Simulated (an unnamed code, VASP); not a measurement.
## BPO4 in two plane-wave programs

One calculation is typed for both programs; each brings its own data sets and cutoff. How far apart do they land? The cell is taken from a series of VASP runs on this material, whose earlier steps may have relaxed, scaled or displaced it; both programs get it as it stands.

Method: plane waves, with VASP 6.6.1 beside it; relaxation of cell and atoms at PBEsol with D3(BJ) and relaxation of cell and atoms at r2SCAN, in the unnamed code.

## Step 1: Starting point

The structure is tetragonal, space group I-4 (No. 82). Conventional cell: a = 4.332 Å, b = 4.332 Å, c = 6.640 Å, α = 90.00°, β = 90.00°, γ = 90.00°. Nearest to P lie 4 O at 1.54 Å. Nearest to O lie 1 B at 1.44 Å and 1 P at 1.54 Å. Nearest to B lie 4 O at 1.44 Å. Farther neighbours and most contacts between anions are not listed.

## Step 2: unnamed code: relaxation of cell and atoms, PBEsol with D3(BJ)

The unnamed code runs on its default PAW (the set named soft_2) files.

The relaxed volume is the usual yardstick between codes: its relative difference is about their pressure difference at one cell divided by the bulk modulus.

The input, input.yaml:

```yaml
crystal:
  lattice:
    - [-2.166, 2.166, 3.32]
    - [2.166, -2.166, 3.32]
    - [2.166, 2.166, -3.32]
  atoms:
    - { symbol: P, position: [0.0, 0.0, 0.0] }
    - { symbol: O, position: [0.007, 0.609, 0.878] }
    - { symbol: O, position: [0.871, 0.993, 0.602] }
    - { symbol: O, position: [0.731, 0.129, 0.122] }
    - { symbol: O, position: [0.391, 0.269, 0.398] }
    - { symbol: B, position: [0.75, 0.25, 0.5] }
hamiltonian:
  xc: pbesol
  pseudopotentials: { kind: paw }
  dispersion: d3bj
kpoints:
  mp_grid: { grid: [8, 8, 8] }
scf:
  occupations: { method: gaussian, width: 0.03 }
relax:
  f_tol: 0.01
  max_steps: 60
  cell: { stress_tol: 0.05 }
output:
  forces: true
  stress: true
```

Command:

```console
> dft run input.yaml --threads 4 --pin off --max-ram 9216MiB --backend cpu --events-out ev --progress --plain --runs-dir out
```

Numbers of over 12 decimals in the logs are rounded to 6 here.

The program printed:

```text
Engine: dft, aarch64-unknown-linux-gnu
Pseudopotentials: kind: paw
Pseudopotential: P, paw, valence charge 5, recommended cutoff 420 eV (normal), P.paw
Pseudopotential: O, paw, valence charge 6, recommended cutoff 420 eV (normal), O.paw
Pseudopotential: B, paw, valence charge 3, recommended cutoff 420 eV (normal), B.paw
Functional definition: PBEsol
  exchange = pbesol_x
  correlation = pbesol_c
Crystal: 6 atoms, lattice volume = 62.304 Å³
Basis set: ecut = 420 eV, 1227 PW (Γ), exchange–correlation on 64×64×64 points (8 copies of the dense FFT grid, shifted against one another)
Bands: 22, of which v1, the nominal top of the filled ones, is band 16 counted from 1 (15 counted from 0)
Symmetry: 4 space group operations
Space group: I-4 (ITA 82), of the structure as read, at distance tolerance 4.0e-5 Å
k-points: 78 of 512 (time reversal used)
Non-local potential: P, projectors of the file, l = 0: 2, l = 1: 2, l = 2: 2
Non-local potential: O, projectors of the file, l = 0: 2, l = 1: 2, l = 2: 1
Non-local potential: B, projectors of the file, l = 0: 2, l = 1: 2, l = 2: 1
PAW form: soft (Blöchl's): semilocal exchange-correlation on the pseudo side does not see the compensation charge
PAW frozen core: P, regenerated for the run's functional, and the local potential with it (the file was generated under x = pbe(κ = 0.804, μ = 0.219515), c = pbe(β = 0.066725))
PAW frozen core: O, regenerated for the run's functional, and the local potential with it (the file was generated under x = pbe(κ = 0.804, μ = 0.219515), c = pbe(β = 0.066725))
PAW frozen core: B, regenerated for the run's functional, and the local potential with it (the file was generated under x = pbe(κ = 0.804, μ = 0.219515), c = pbe(β = 0.066725))
PAW one-centre angular grid: P, 110 points (default); XC on 64 Gauss nodes
PAW one-centre angular grid: O, 110 points (default); XC on 64 Gauss nodes
PAW one-centre angular grid: B, 110 points (default); XC on 64 Gauss nodes
Initial density: superposition of atomic densities (neutral atoms: chi_scale 0, normalization atom), corrected by the library's trained network
Initial wavefunctions: pseudopotential atomic-orbital guess
Functional: x = pbesol(κ = 0.804, μ = 0.123457), c = pbesol(β = 0.046)
SCF iter   1: F=—  HF=-3140.671026 eV  |F-HF|=—  |Δ(HF+E_count)|=         —  Δρ=1.14e-2  dr2=5.59e-2  ethr=1.77e-3  ⟨swp⟩=7.3  Hψ=11032  notcnv=0
preconditioner: auto → none  [insulator: Δε(μ)=7.291 eV  Ē_g=17.972 eV  σ=0.030 eV  W_gap=1.00  n_scr=14 (ndim 8)  ℏωp=26.6 eV  f_vac=0.129  D(μ)=0.00/eV (n_scr^D=0)  ε∞_Penn≈3.2]
SCF iter   2: F=—  HF=-3140.657068 eV  |F-HF|=—  |Δ(HF+E_count)|=   1.40e-2  Δρ=3.65e-3  dr2=4.79e-3  ethr=1.75e-4  ⟨swp⟩=3.2  Hψ=4064  notcnv=0  defer=136
SCF iter   3: F=—  HF=-3140.655771 eV  |F-HF|=—  |Δ(HF+E_count)|=   1.30e-3  Δρ=9.52e-4  dr2=1.96e-4  ethr=1.50e-5  ⟨swp⟩=2.1  Hψ=2948  notcnv=0  defer=136
SCF iter   4: F=—  HF=-3140.655958 eV  |F-HF|=—  |Δ(HF+E_count)|=   1.87e-4  Δρ=2.26e-4  dr2=4.33e-5  ethr=6.13e-7  ⟨swp⟩=2.2  Hψ=2833  notcnv=0  defer=136
SCF iter   5: F=—  HF=-3140.655955 eV  |F-HF|=—  |Δ(HF+E_count)|=   3.01e-6  Δρ=6.72e-5  dr2=1.29e-6  ethr=1.35e-7  ⟨swp⟩=2.1  Hψ=2465  notcnv=0  defer=136
SCF iter   6: F=-3140.655956 eV  HF=-3140.655956 eV  |F-HF|=9.28e-8  |Δ(HF+E_count)|=   6.64e-7  Δρ=1.45e-5  dr2=4.19e-8  ethr=3.13e-10  ⟨swp⟩=6.0  Hψ=7010  notcnv=0
SCF 1 converged in 6 iterations: F = -3140.655956 eV  dr2 = 4.19e-8
  greatest PAW one-centre occupation: 0.865 electrons in one spin orbital (limit 2), on the O atom at site 3 (counted from 0), in its partial waves of l = 0
relax step   1: F+E_penalty+E_count = -3140.65595607 eV  Δ(F+E_penalty+E_count) = +0.000e0 eV  max|allowed force component| = 9.622e-1 eV/Å  Δτ_max = 0.0000 Å  P = +2.886 GPa  Ω = 62.304 Å³  (6 SCF iters, dr2 threshold 1.00e-7 eV, accepted)
[... from here on, the SCF cycles and remarks between the steps are left out ...]
relax step   2: F+E_penalty+E_count = -3140.70314263 eV  Δ(F+E_penalty+E_count) = -4.719e-2 eV  max|allowed force component| = 4.715e-1 eV/Å  Δτ_max = 0.0119 Å  P = +0.820 GPa  Ω = 62.847 Å³  energy of the carried Pulay correction = -2.779e-3 eV  (5 SCF iters, dr2 threshold 6.00e-7 eV, accepted)
relax step   3: F+E_penalty+E_count = -3140.71775536 eV  Δ(F+E_penalty+E_count) = -1.461e-2 eV  max|allowed force component| = 7.964e-2 eV/Å  Δτ_max = 0.0128 Å  P = -0.049 GPa  Ω = 62.927 Å³  energy of the carried Pulay correction = -3.183e-3 eV  (5 SCF iters, dr2 threshold 6.00e-7 eV, accepted)
relax step   4: F+E_penalty+E_count = -3140.72118523 eV  Δ(F+E_penalty+E_count) = -3.430e-3 eV  max|allowed force component| = 9.844e-2 eV/Å  Δτ_max = 0.0064 Å  P = -0.047 GPa  Ω = 62.724 Å³  energy of the carried Pulay correction = -2.152e-3 eV  (4 SCF iters, dr2 threshold 6.00e-7 eV, accepted)
relax step   5: F+E_penalty+E_count = -3140.72726824 eV  Δ(F+E_penalty+E_count) = -6.083e-3 eV  max|allowed force component| = 5.687e-3 eV/Å  Δτ_max = 0.0155 Å  P = +0.110 GPa  Ω = 62.054 Å³  energy of the carried Pulay correction = +1.283e-3 eV  (5 SCF iters, dr2 threshold 6.00e-7 eV, accepted)
relax step   6: F+E_penalty+E_count = -3140.72688268 eV  Δ(F+E_penalty+E_count) = +3.856e-4 eV  max|allowed force component| = 9.959e-4 eV/Å  Δτ_max = 0.0015 Å  P = +0.024 GPa  Ω = 62.138 Å³  energy of the carried Pulay correction = +8.531e-4 eV  (4 SCF iters, dr2 threshold 4.93e-8 eV, accepted)
relax step   7: F+E_penalty+E_count = -3140.72673259 eV  Δ(F+E_penalty+E_count) = +1.501e-4 eV  max|allowed force component| = 6.446e-4 eV/Å  Δτ_max = 0.0007 Å  P = +0.008 GPa  Ω = 62.170 Å³  energy of the carried Pulay correction = +6.866e-4 eV  (4 SCF iters, dr2 threshold 7.96e-9 eV, accepted)
relax step   8: F+E_penalty+E_count = -3140.72603796 eV  Δ(F+E_penalty+E_count) = +6.946e-4 eV  max|allowed force component| = 6.117e-4 eV/Å  Δτ_max = 0.0000 Å  P = -0.001 GPa  Ω = 62.170 Å³  stress off target by 2.43e-2 GPa  SCF on the basis re-selected at this cell (its energy is not comparable with the rows above)  (4 SCF iters)
basis re-selected at this cell: Δ(F+E_penalty+E_count) = +6.946e-4 eV, ΔP = -0.009 GPa vs the last step (what re-selecting the basis moved, of the pressure what is left beyond the Pulay correction that the steps carried, after the strain that the cell walked since its last selection, with what the two solves' SCF thresholds leave and, on support functions, any second-order correction that the steps lacked; it is no m [...]
SCF converged after 4 iterations
Free energy (F): -3140.726038 eV
Harris-Foulkes:  -3140.726038 eV  (|F-HF|=1.35e-9)
Internal energy: -3140.726038 eV  (E = F + TS)
E sigma→0 (E₀):  -3140.726038 eV
Fermi energy:    6.669842 eV
--- Per-component energies (eV) ---
  E_band       = -139.277349
  E_kinetic    = 838.186951
  E_local      = -1949.543022  (includes V_loc(G=0)·N_el)
  E_nonlocal   = 235.753089
  E_hartree    = 684.246265
  E_xc         = -385.961558
  E_vxc        = -474.753769  (∫ρ·V_xc dr)
  E_paw        = -1242.468047  (= ΣΔE_a)
  E_vpaw       = -157.423362  (= ΣTr[D̂ρ^β])
  E_aug_tail   = 0.010118  (compensation charges beyond the density's cutoff)
  E_ewald      = -1320.580419
  E_disp       = -0.571373  (pairwise vdW)
  E_core_change = 0.201959  (= ΣΔE_core)
  E_smearing   = -0.000000  (= −TS)
  E_closure    = -0.000000  (closes the sum)
  Σ components = -3140.726038   (vs F -3140.726038, Δ=0.00e0)
--- Forces (eV/Å), atoms counted from 1 ---
  atom   1  P      0.00000000    -0.00000000    -0.00000000
  atom   2  O      0.00024868     0.00061165    -0.00025633
  atom   3  O     -0.00061165     0.00024868     0.00025633
  atom   4  O     -0.00024868    -0.00061165    -0.00025633
  atom   5  O      0.00061165    -0.00024868     0.00025633
  atom   6  B     -0.00000000     0.00000000     0.00000000
  max |Σ_I F_I| component: 9.71e-17 eV/Å
--- Stress (GPa, compression-positive) ---
       -0.012935       0.000014       0.000000
       -0.000014      -0.012935       0.000000
        0.000000       0.000000       0.024276
  P = ⅓ Tr σ = -0.0005 GPa (-0.005 kbar)
--- Relaxed structure (7 steps of the walk, 7 accepted, 1 SCFs on fresh bases) ---
  F+E_penalty+E_count = -3140.72603796 eV   max|allowed force component| = 6.117e-4 eV/Å   (the final SCF, on the basis selected at the relaxed cell)
  cell:  # Å, volume = 62.1703 Å³
    - [-2.161749, 2.161749, 3.325923]
    - [2.161749, -2.161749, 3.325923]
    - [2.161749, 2.161749, -3.325923]
  atoms:
    - { symbol: P, position: [-1.2560488420156644e-19, 0, 0] }
    - { symbol: O, position: [0.017759, 0.613319, 0.885081] }
    - { symbol: O, position: [0.867322, 0.982241, 0.595560] }
    - { symbol: O, position: [0.728238, 0.132678, 0.114919] }
    - { symbol: O, position: [0.386681, 0.271762, 0.404440] }
    - { symbol: B, position: [0.75, 0.250000, 0.500000] }
```

Run time: 31 s. Hardware: 4 threads of Arm Neoverse N1, shared host; peak memory 0.43 GiB; 2 min of CPU time.

[end of part 1 of 2]

[Lines on the potential files, build, host, timing and source positions are cut from VASP's logs without a mark.]

[Logs are printed without paths, hosts, clocks, repeated set-up lines and the standing remarks that a program may print on its own settings, such as how far it seeks lower states.]

[Hosts, paths, dates, database ids (printed as entryN), source tags and the programs' standing remarks are cut or masked in the printed files.]
